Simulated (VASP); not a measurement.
# Na3B20 (Cmmm) in VASP: single point with PBE

Aim: the single point of Na3B20 with PBE.

Program: VASP 6.6.1. These are calculated values, not measurements. Logs are shortened: lines on timing, memory, paths and dates and some standing lists are left out, and cuts for length are marked.

### Step 1. Starting point

It takes space group Cmmm (No. 65, orthorhombic). The conventional cell has a = 5.675 Å, b = 18.631 Å, c = 4.126 Å, α = 90.00°, β = 90.00°, γ = 90.00°. Na (site symmetry m2m) has 20 B at 2.67 to 3.05 Å as nearest neighbours. Na (site symmetry mmm) is surrounded by 24 B at 2.96 to 3.35 Å. B (site symmetry m2m) has 4 B at 1.64 to 1.72 Å as nearest neighbours. Around B (site symmetry m) lie 6 B at 1.64 to 1.85 Å. B (site symmetry m) is surrounded by 6 B at 1.72 to 1.94 Å. B (site symmetry mm2) is surrounded by 5 B at 1.66 to 1.75 Å. Around B (site symmetry m) lie 5 B at 1.68 to 1.77 Å. Around B (site symmetry m) lie 5 B at 1.68 to 1.84 Å.

The cell comes from a database or a generator and needn't be the stable form of this composition.

### Step 2. Single point, PBE

INCAR reads:

```
PREC = Accurate
ENCUT = 520
EDIFF = 1E-7
ISMEAR = 0
SIGMA = 0.1
LREAL = Auto
LASPH = True
NELM = 100
ALGO = Fast
ISIF = 2
LWAVE = False
LCHARG = False
GGA = PE
NBANDS = 58
```

KPOINTS reads:

```
Automatic mesh
0
Gamma
  4 4 4
```

POSCAR reads:

```
Na3B20
1.0
    2.8376693700     -9.3153019000      0.0000000000
    2.8376693700      9.3153019000      0.0000000000
    0.0000000000      0.0000000000      4.1262631400
Na B
3 20
Direct
    0.3640161200      0.6359838800      0.0000000000
    0.6359838800      0.3640161200      0.0000000000
    0.0000000000      0.0000000000      0.0000000000
    0.7441776400      0.2558223900      0.5000000000
    0.2558223900      0.7441776400      0.5000000000
    0.4314988300      0.0267735600      0.5000000000
    0.1739626700      0.8260373500      0.2078350000
    0.8260373500      0.1739626700      0.2078350000
    0.8260373500      0.1739626700      0.7921649800
    0.1739626700      0.8260373500      0.7921649800
    0.5000000000      0.5000000000      0.2009524900
    0.5000000000      0.5000000000      0.7990475300
    0.7028769300      0.6089983000      0.5000000000
    0.2971230400      0.3910017000      0.5000000000
    0.6089983000      0.7028769300      0.5000000000
    0.3910017000      0.2971230400      0.5000000000
    0.9652446500      0.7347393000      0.5000000000
    0.0347553600      0.2652607000      0.5000000000
    0.7347393000      0.9652446500      0.5000000000
    0.2652607000      0.0347553600      0.5000000000
    0.9732264300      0.5685011700      0.5000000000
    0.0267735600      0.4314988300      0.5000000000
    0.5685011700      0.9732264300      0.5000000000
```

Potentials or basis: VASP PAW PBE potentials, release 64 (Na_pv, B).

Launch:

```bash
> cat potpaw_PBE.64/Na_pv/POTCAR potpaw_PBE.64/B/POTCAR > POTCAR
> mpirun -np 1 vasp_std > vasp.out
```

OUTCAR:

```text
PREC = Accurate
   ENCUT = 520
   EDIFF = 1E-7
   ISMEAR = 0
   LREAL = Auto
   LASPH = True
   NELM = 100
   ISIF = 2
   GGA = PE

 ion  position               nearest neighbor table
   1  0.364  0.636  0.000-
   2  0.636  0.364  0.000-
   3  0.000  0.000  0.000-
   4  0.744  0.256  0.500-  22 1.64  23 1.64  21 1.72   6 1.72   9 1.94   8 1.94
   5  0.256  0.744  0.500-   6 1.64  21 1.64  23 1.72  22 1.72  10 1.94   7 1.94
   6  0.431  0.027  0.500-   5 1.64  20 1.68   4 1.72  23 1.79  10 1.85   7 1.85
   7  0.174  0.826  0.208-  10 1.72  17 1.84  20 1.84   6 1.85  21 1.85   5 1.94
   8  0.826  0.174  0.208-   9 1.72  19 1.84  18 1.84  22 1.85  23 1.85   4 1.94
   9  0.826  0.174  0.792-   8 1.72  19 1.84  18 1.84  22 1.85  23 1.85   4 1.94
  10  0.174  0.826  0.792-   7 1.72  17 1.84  20 1.84   6 1.85  21 1.85   5 1.94
  11  0.500  0.500  0.201-  12 1.66  13 1.75  15 1.75  14 1.75  16 1.75
  12  0.500  0.500  0.799-  11 1.66  13 1.75  15 1.75  14 1.75  16 1.75
  13  0.703  0.609  0.500-  17 1.68  15 1.75  11 1.75  12 1.75  16 1.77
  14  0.297  0.391  0.500-  18 1.68  16 1.75  11 1.75  12 1.75  15 1.77
  15  0.609  0.703  0.500-  19 1.68  13 1.75  11 1.75  12 1.75  14 1.77
  16  0.391  0.297  0.500-  20 1.68  14 1.75  11 1.75  12 1.75  13 1.77
  17  0.965  0.735  0.500-  13 1.68  21 1.68  20 1.70  10 1.84   7 1.84
  18  0.035  0.265  0.500-  14 1.68  22 1.68  19 1.70   9 1.84   8 1.84
  19  0.735  0.965  0.500-  15 1.68  23 1.68  18 1.70   9 1.84   8 1.84
  20  0.265  0.035  0.500-  16 1.68   6 1.68  17 1.70  10 1.84   7 1.84
  21  0.973  0.569  0.500-   5 1.64  17 1.68   4 1.72  22 1.79  10 1.85   7 1.85
  22  0.027  0.431  0.500-   4 1.64  18 1.68   5 1.72  21 1.79   9 1.85   8 1.85
  23  0.569  0.973  0.500-   4 1.64  19 1.68   5 1.72   6 1.79   9 1.85   8 1.85

  LATTYP: Found a base centered orthorhombic cell.
 ALAT       =     5.6753387400
 B/A-ratio  =     3.2827298340
 C/A-ratio  =     0.7270514288

  Lattice vectors:

 A1 = (   2.8376693700,  -9.3153019000,   0.0000000000)
 A2 = (   2.8376693700,   9.3153019000,   0.0000000000)
 A3 = (   0.0000000000,   0.0000000000,   4.1262631400)

Analysis of symmetry for initial positions (statically):
=====================================================================
 Subroutine PRICEL returns:
 Original cell was already a primitive cell.

 Routine SETGRP: Setting up the symmetry group for a
 base centered orthorhombic supercell.

 Subroutine GETGRP returns: Found  8 space group operations
 (whereof  8 operations were pure point group operations)
 out of a pool of  8 trial point group operations.

The static configuration has the point symmetry D_2h.

Analysis of symmetry for dynamics (positions and initial velocities):
=====================================================================
 Subroutine PRICEL returns:
 Original cell was already a primitive cell.

 Routine SETGRP: Setting up the symmetry group for a
 base centered orthorhombic supercell.

 Subroutine GETGRP returns: Found  8 space group operations
 (whereof  8 operations were pure point group operations)
 out of a pool of  8 trial point group operations.

The dynamic configuration has the point symmetry D_2h.

 Subroutine INISYM returns: Found  8 space group operations
 (whereof  8 operations are pure point group operations),
 and found     1 'primitive' translations

----------------------------------------------------------------------------------------

                                     Primitive cell

  volume of cell :     218.1452

  direct lattice vectors                    reciprocal lattice vectors
     2.837669370 -9.315301900  0.000000000     0.176200936 -0.053675126  0.000000000
     2.837669370  9.315301900  0.000000000     0.176200936  0.053675126  0.000000000
     0.000000000  0.000000000  4.126263140     0.000000000  0.000000000  0.242350031

  length of vectors
     9.737926727  9.737926727  4.126263140     0.184194976  0.184194976  0.242350031

  position of ions in fractional coordinates (direct lattice)
     0.364016120  0.635983880  0.000000000
     0.635983880  0.364016120  0.000000000
     0.000000000  0.000000000  0.000000000
     0.744177640  0.255822390  0.500000000
     0.255822390  0.744177640  0.500000000
     0.431498830  0.026773560  0.500000000
[... 15 lines left out ...]
     0.026773560  0.431498830  0.500000000
     0.568501170  0.973226430  0.500000000

  ion indices of the primitive-cell ions
   primitive index   ion index
                 1           1
                 2           2
                 3           3
                 4           4
                 5           5
                 6           6
[... 15 lines left out ...]
                22          22
                23          23

----------------------------------------------------------------------------------------

 KPOINTS: Automatic mesh

Automatic generation of k-mesh.
 Grid dimensions read from file:
 generate k-points for:    4    4    4

 Generating k-lattice:

  Cartesian coordinates                     Fractional coordinates (reciprocal lattice)
     0.044050234 -0.013418781  0.000000000     0.250000000  0.000000000  0.000000000
     0.044050234  0.013418781  0.000000000     0.000000000  0.250000000  0.000000000
     0.000000000  0.000000000  0.060587508     0.000000000  0.000000000  0.250000000

  Length of vectors
     0.046048744  0.046048744  0.060587508

  Shift w.r.t. Gamma in fractional coordinates (k-lattice)
     0.000000000  0.000000000  0.000000000

 Subroutine IBZKPT returns following result:
 ===========================================

 Found     21 irreducible k-points:

 Following reciprocal coordinates:
            Coordinates               Weight
  0.000000  0.000000  0.000000      1.000000
  0.250000  0.000000  0.000000      4.000000
  0.500000  0.000000  0.000000      2.000000
  0.250000  0.250000  0.000000      2.000000
  0.500000  0.250000  0.000000      4.000000
 -0.250000  0.250000  0.000000      2.000000
[... 13 lines left out ...]
 -0.250000  0.250000  0.500000      2.000000
  0.500000  0.500000  0.500000      1.000000
   k-points           NKPTS =     21   k-points in BZ     NKDIM =     21   number of bands    NBANDS=     58
   number of dos      NEDOS =    301   number of ions     NIONS =     23
   total plane-waves  NPLWV = 165888
   dimension x,y,z NGX =    72 NGY =   72 NGZ =   32
   dimension x,y,z NGXF=   144 NGYF=  144 NGZF=   64
   ions per type =               3  20
   NGX,Y,Z   is equivalent  to a cutoff of  12.29, 12.29, 12.89 a.u.
   NGXF,Y,Z  is equivalent  to a cutoff of  24.58, 24.58, 25.79 a.u.
 SYSTEM =  unknown system
   PREC   = accura    normal or accurate (medium, high low for compatibility)
   ISTART =      0    job   : 0-new  1-cont  2-samecut
   ICHARG =      2    charge: 1-file 2-atom 10-const
   ISPIN  =      1    spin polarized calculation?
   LNONCOLLINEAR =      F non collinear calculations
   LSORBIT =      F    spin-orbit coupling
   LASPH  =      T    aspherical Exc in radial PAW
   ENCUT  =  520.0 eV  38.22 Ry    6.18 a.u.  18.11 18.11  7.67*2*pi/ulx,y,z
   NELM   =    100;   NELMIN=  2; NELMDL= -5     # of ELM steps
   EDIFF  = 0.1E-06   stopping-criterion for ELM
   LREAL  =      T    real-space projection
   EDIFFG = 0.1E-05   stopping-criterion for IOM
   NSW    =      0    number of steps for IOM
   IBRION =     -1    ionic relax: 0-MD 1-quasi-New 2-CG
   NFREE  =      0    steps in history (QN), initial steepest desc. (CG)
   ISIF   =      2    stress and relaxation
   ISYM   =      2    0-nonsym 1-usesym 2-fastsym
   POTIM  = 0.5000    time-step for ionic-motion
   TEBEG  =    0.0;   TEEND  =   0.0 temperature during run
   PSTRESS=    0.0 pullay stress
   NELECT =      81.0000    total number of electrons
   NUPDOWN=      -1.0000    fix difference up-down
   EMIN   =  10.00;   EMAX   =-10.00  energy-range for DOS
   EFERMI =   0.00;   METHOD = LEGACY
   ISMEAR =     0;   SIGMA  =   0.10  broadening in eV -4-tet -1-fermi 0-gaus
   EFERMI_NEDOS =   21; number of points for ismear=-14 and -15
   IALGO  =     68    algorithm
   IMIX   =      4    mixing-type and parameters
     AMIX     =   0.40;   BMIX     =  1.00
     AMIX_MAG =   1.60;   BMIX_MAG =  1.00
  volume/ion in A,a.u.               =       9.48        64.01
  Fermi-wavevector in a.u.,A,eV,Ry     =   1.176670  2.223584 18.837972  1.384552
  Thomas-Fermi vector in A             =   2.313030
   LORBIT       =      0    0 simple, 1 ext, 2 COOP (PROOUT), +10 PAW based schemes
   GGA     = PE    functional components
   LHFCALC =     F    Hartree Fock is set to
   AEXX    =    0.0000 exact exchange contribution
   IVDW    =     0    specifies the selected vdW correction
   LEPSILON=     F    determine dielectric tensor
   LRPA    =     F    only Hartree local field effects (RPA)
 non-spin polarized calculation
 RMM-DIIS sequential band-by-band and
 Gauss-broadening in eV      SIGMA  =   0.10
  energy-cutoff  :      520.00
  volume of cell :      218.15
 maximum number of plane-waves:      5903
   NGX = 37   NGY = 37   NGZ = 15

 number of electron      81.0000031 magnetization

 Free energy of the ion-electron system (eV)
  ---------------------------------------------------
  ext. energy  EPLUGINS =         0.00000000
  ---------------------------------------------------
  free energy    TOTEN  =      -139.37091968 eV

  energy without entropy =     -139.35707781  energy(sigma->0) =     -139.36399875

 E-fermi :   3.5149     XC(G=0): -10.2310

 val. band max:        3.4970924035   @ k =   0.2500   0.2500   0.0000
 cond. band min:       3.5309738357   @ k =  -0.2500   0.2500   0.0000
 fundamental gap:      0.0338814321
 Fermi energy:         3.5148670915

 k-point     1 :       0.0000    0.0000    0.0000
  band No.  band energies     occupation
      1     -19.7501      2.00000
      2     -19.7492      2.00000
      3     -19.7483      2.00000
      4     -19.7475      2.00000
      5     -19.7380      2.00000
      6     -19.7197      2.00000
[... 44 lines left out ...]
     51       9.3869      0.00000
     52       9.5291      0.00000
[... 1098 lines left out ...]
     51      10.0509      0.00000
     52      10.4686      0.00000
 [bands above 52 left out]

------------------------ aborting loop because EDIFF is reached ----------------------------------------

  FORCE on cell =-STRESS in cart. coord.  units (eV):
  Direction    XX          YY          ZZ          XY          YZ          ZX
  --------------------------------------------------------------------------------------
  -------------------------------------------------------------------------------------
  Total        3.4315388      2.5559544      0.8203423      0.0000000      0.0000000      0.0000000
  in kB       25.2030936     18.7723239      6.0250418      0.0000000      0.0000000      0.0000000
  external PRESSURE =      16.6668198 kB  Pullay stress =       0.0000000 kB

 VOLUME and BASIS-vectors are now :
 -----------------------------------------------------------------------------
  energy-cutoff  :      520.00
  volume of cell :      218.15
      direct lattice vectors                 reciprocal lattice vectors
     2.837669370 -9.315301900  0.000000000     0.176200936 -0.053675126  0.000000000
     2.837669370  9.315301900  0.000000000     0.176200936  0.053675126  0.000000000
     0.000000000  0.000000000  4.126263140     0.000000000  0.000000000  0.242350031

 POSITION                                       TOTAL-FORCE (eV/Angst)
 -----------------------------------------------------------------------------------
      2.83767      2.53346      0.00000         0.000000      0.069017      0.000000
      2.83767     -2.53346      0.00000         0.000000     -0.069017      0.000000
      0.00000      0.00000      0.00000         0.000000     -0.000000      0.000000
      2.83767     -4.54918      2.06313         0.000000      0.177350      0.000000
      2.83767      4.54918      2.06313         0.000000     -0.177350      0.000000
      1.30043     -3.77014      2.06313         0.129985      0.160458      0.000000
[... 15 lines left out ...]
      1.30043      3.77014      2.06313         0.129985     -0.160458      0.000000
      4.37491      3.77014      2.06313        -0.129985     -0.160458      0.000000
 -----------------------------------------------------------------------------------
    total drift:                               -0.000034      0.000000      0.000001

  FREE ENERGIE OF THE ION-ELECTRON SYSTEM (eV)
  ---------------------------------------------------
  free  energy   TOTEN  =      -139.3709196806 eV

  energy  without entropy=     -139.3570778096  energy(sigma->0) =     -139.36399875
```

Wall time 10 min (1 thread of Intel Xeon Platinum 8488C (Sapphire Rapids), shared host); peak memory 0.48 GiB.

Results:

```yaml
Free_energy: -139.3709 eV
Pressure: 1.7 GPa
Largest_force: 0.207 eV/Å
Band_gap_on_the_k_mesh: none (metal or under the smearing width)
```

Forces on the atoms (eV/Å):
```
Na   0.000  0.069  0.000
Na   0.000 -0.069  0.000
Na   0.000  0.000  0.000
B    0.000  0.177  0.000
B    0.000 -0.177  0.000
B    0.130  0.160  0.000
B    0.000 -0.005  0.015
B    0.000  0.005  0.015
B    0.000  0.005 -0.015
B    0.000 -0.005 -0.015
B    0.000  0.000 -0.137
B    0.000  0.000  0.137
B    0.093 -0.038  0.000
B   -0.093  0.038  0.000
B    0.093  0.038  0.000
B   -0.093 -0.038  0.000
B    0.020 -0.025  0.000
B   -0.020  0.025  0.000
B    0.020  0.025  0.000
B   -0.020 -0.025  0.000
B   -0.130  0.160  0.000
B    0.130 -0.160  0.000
B   -0.130 -0.160  0.000
```

Levels at points of the mesh, in eV from the Fermi level:
| k point | band 37 | band 38 | band 39 | band 40 | band 41 | band 42 | band 43 | band 44 |
| --- | --- | --- | --- | --- | --- | --- | --- | --- |
| (0.00, 0.00, 0.00) | -1.38 | -0.67 | -0.03 | 0.09 | 0.11 | 2.48 | 2.49 | 2.98 |
| (0.50, 0.00, 0.00) | -1.32 | -1.30 | -0.65 | -0.33 | 0.31 | 2.54 | 2.61 | 2.93 |
| (0.50, 0.50, 0.00) | -1.08 | -0.92 | -0.47 | -0.07 | 1.20 | 2.38 | 2.59 | 2.92 |
| (0.00, 0.00, 0.50) | -1.23 | -0.44 | -0.38 | -0.31 | 0.36 | 1.29 | 1.79 | 3.37 |
| (0.50, 0.00, 0.50) | -1.21 | -1.18 | -0.83 | -0.66 | -0.51 | 2.95 | 3.26 | 3.80 |
| (0.50, 0.50, 0.50) | -0.97 | -0.89 | -0.64 | -0.22 | 1.20 | 1.33 | 2.91 | 3.16 |

Caveat: the k mesh is coarse (spacing up to 0.38 Å⁻¹), so the values aren't converged.
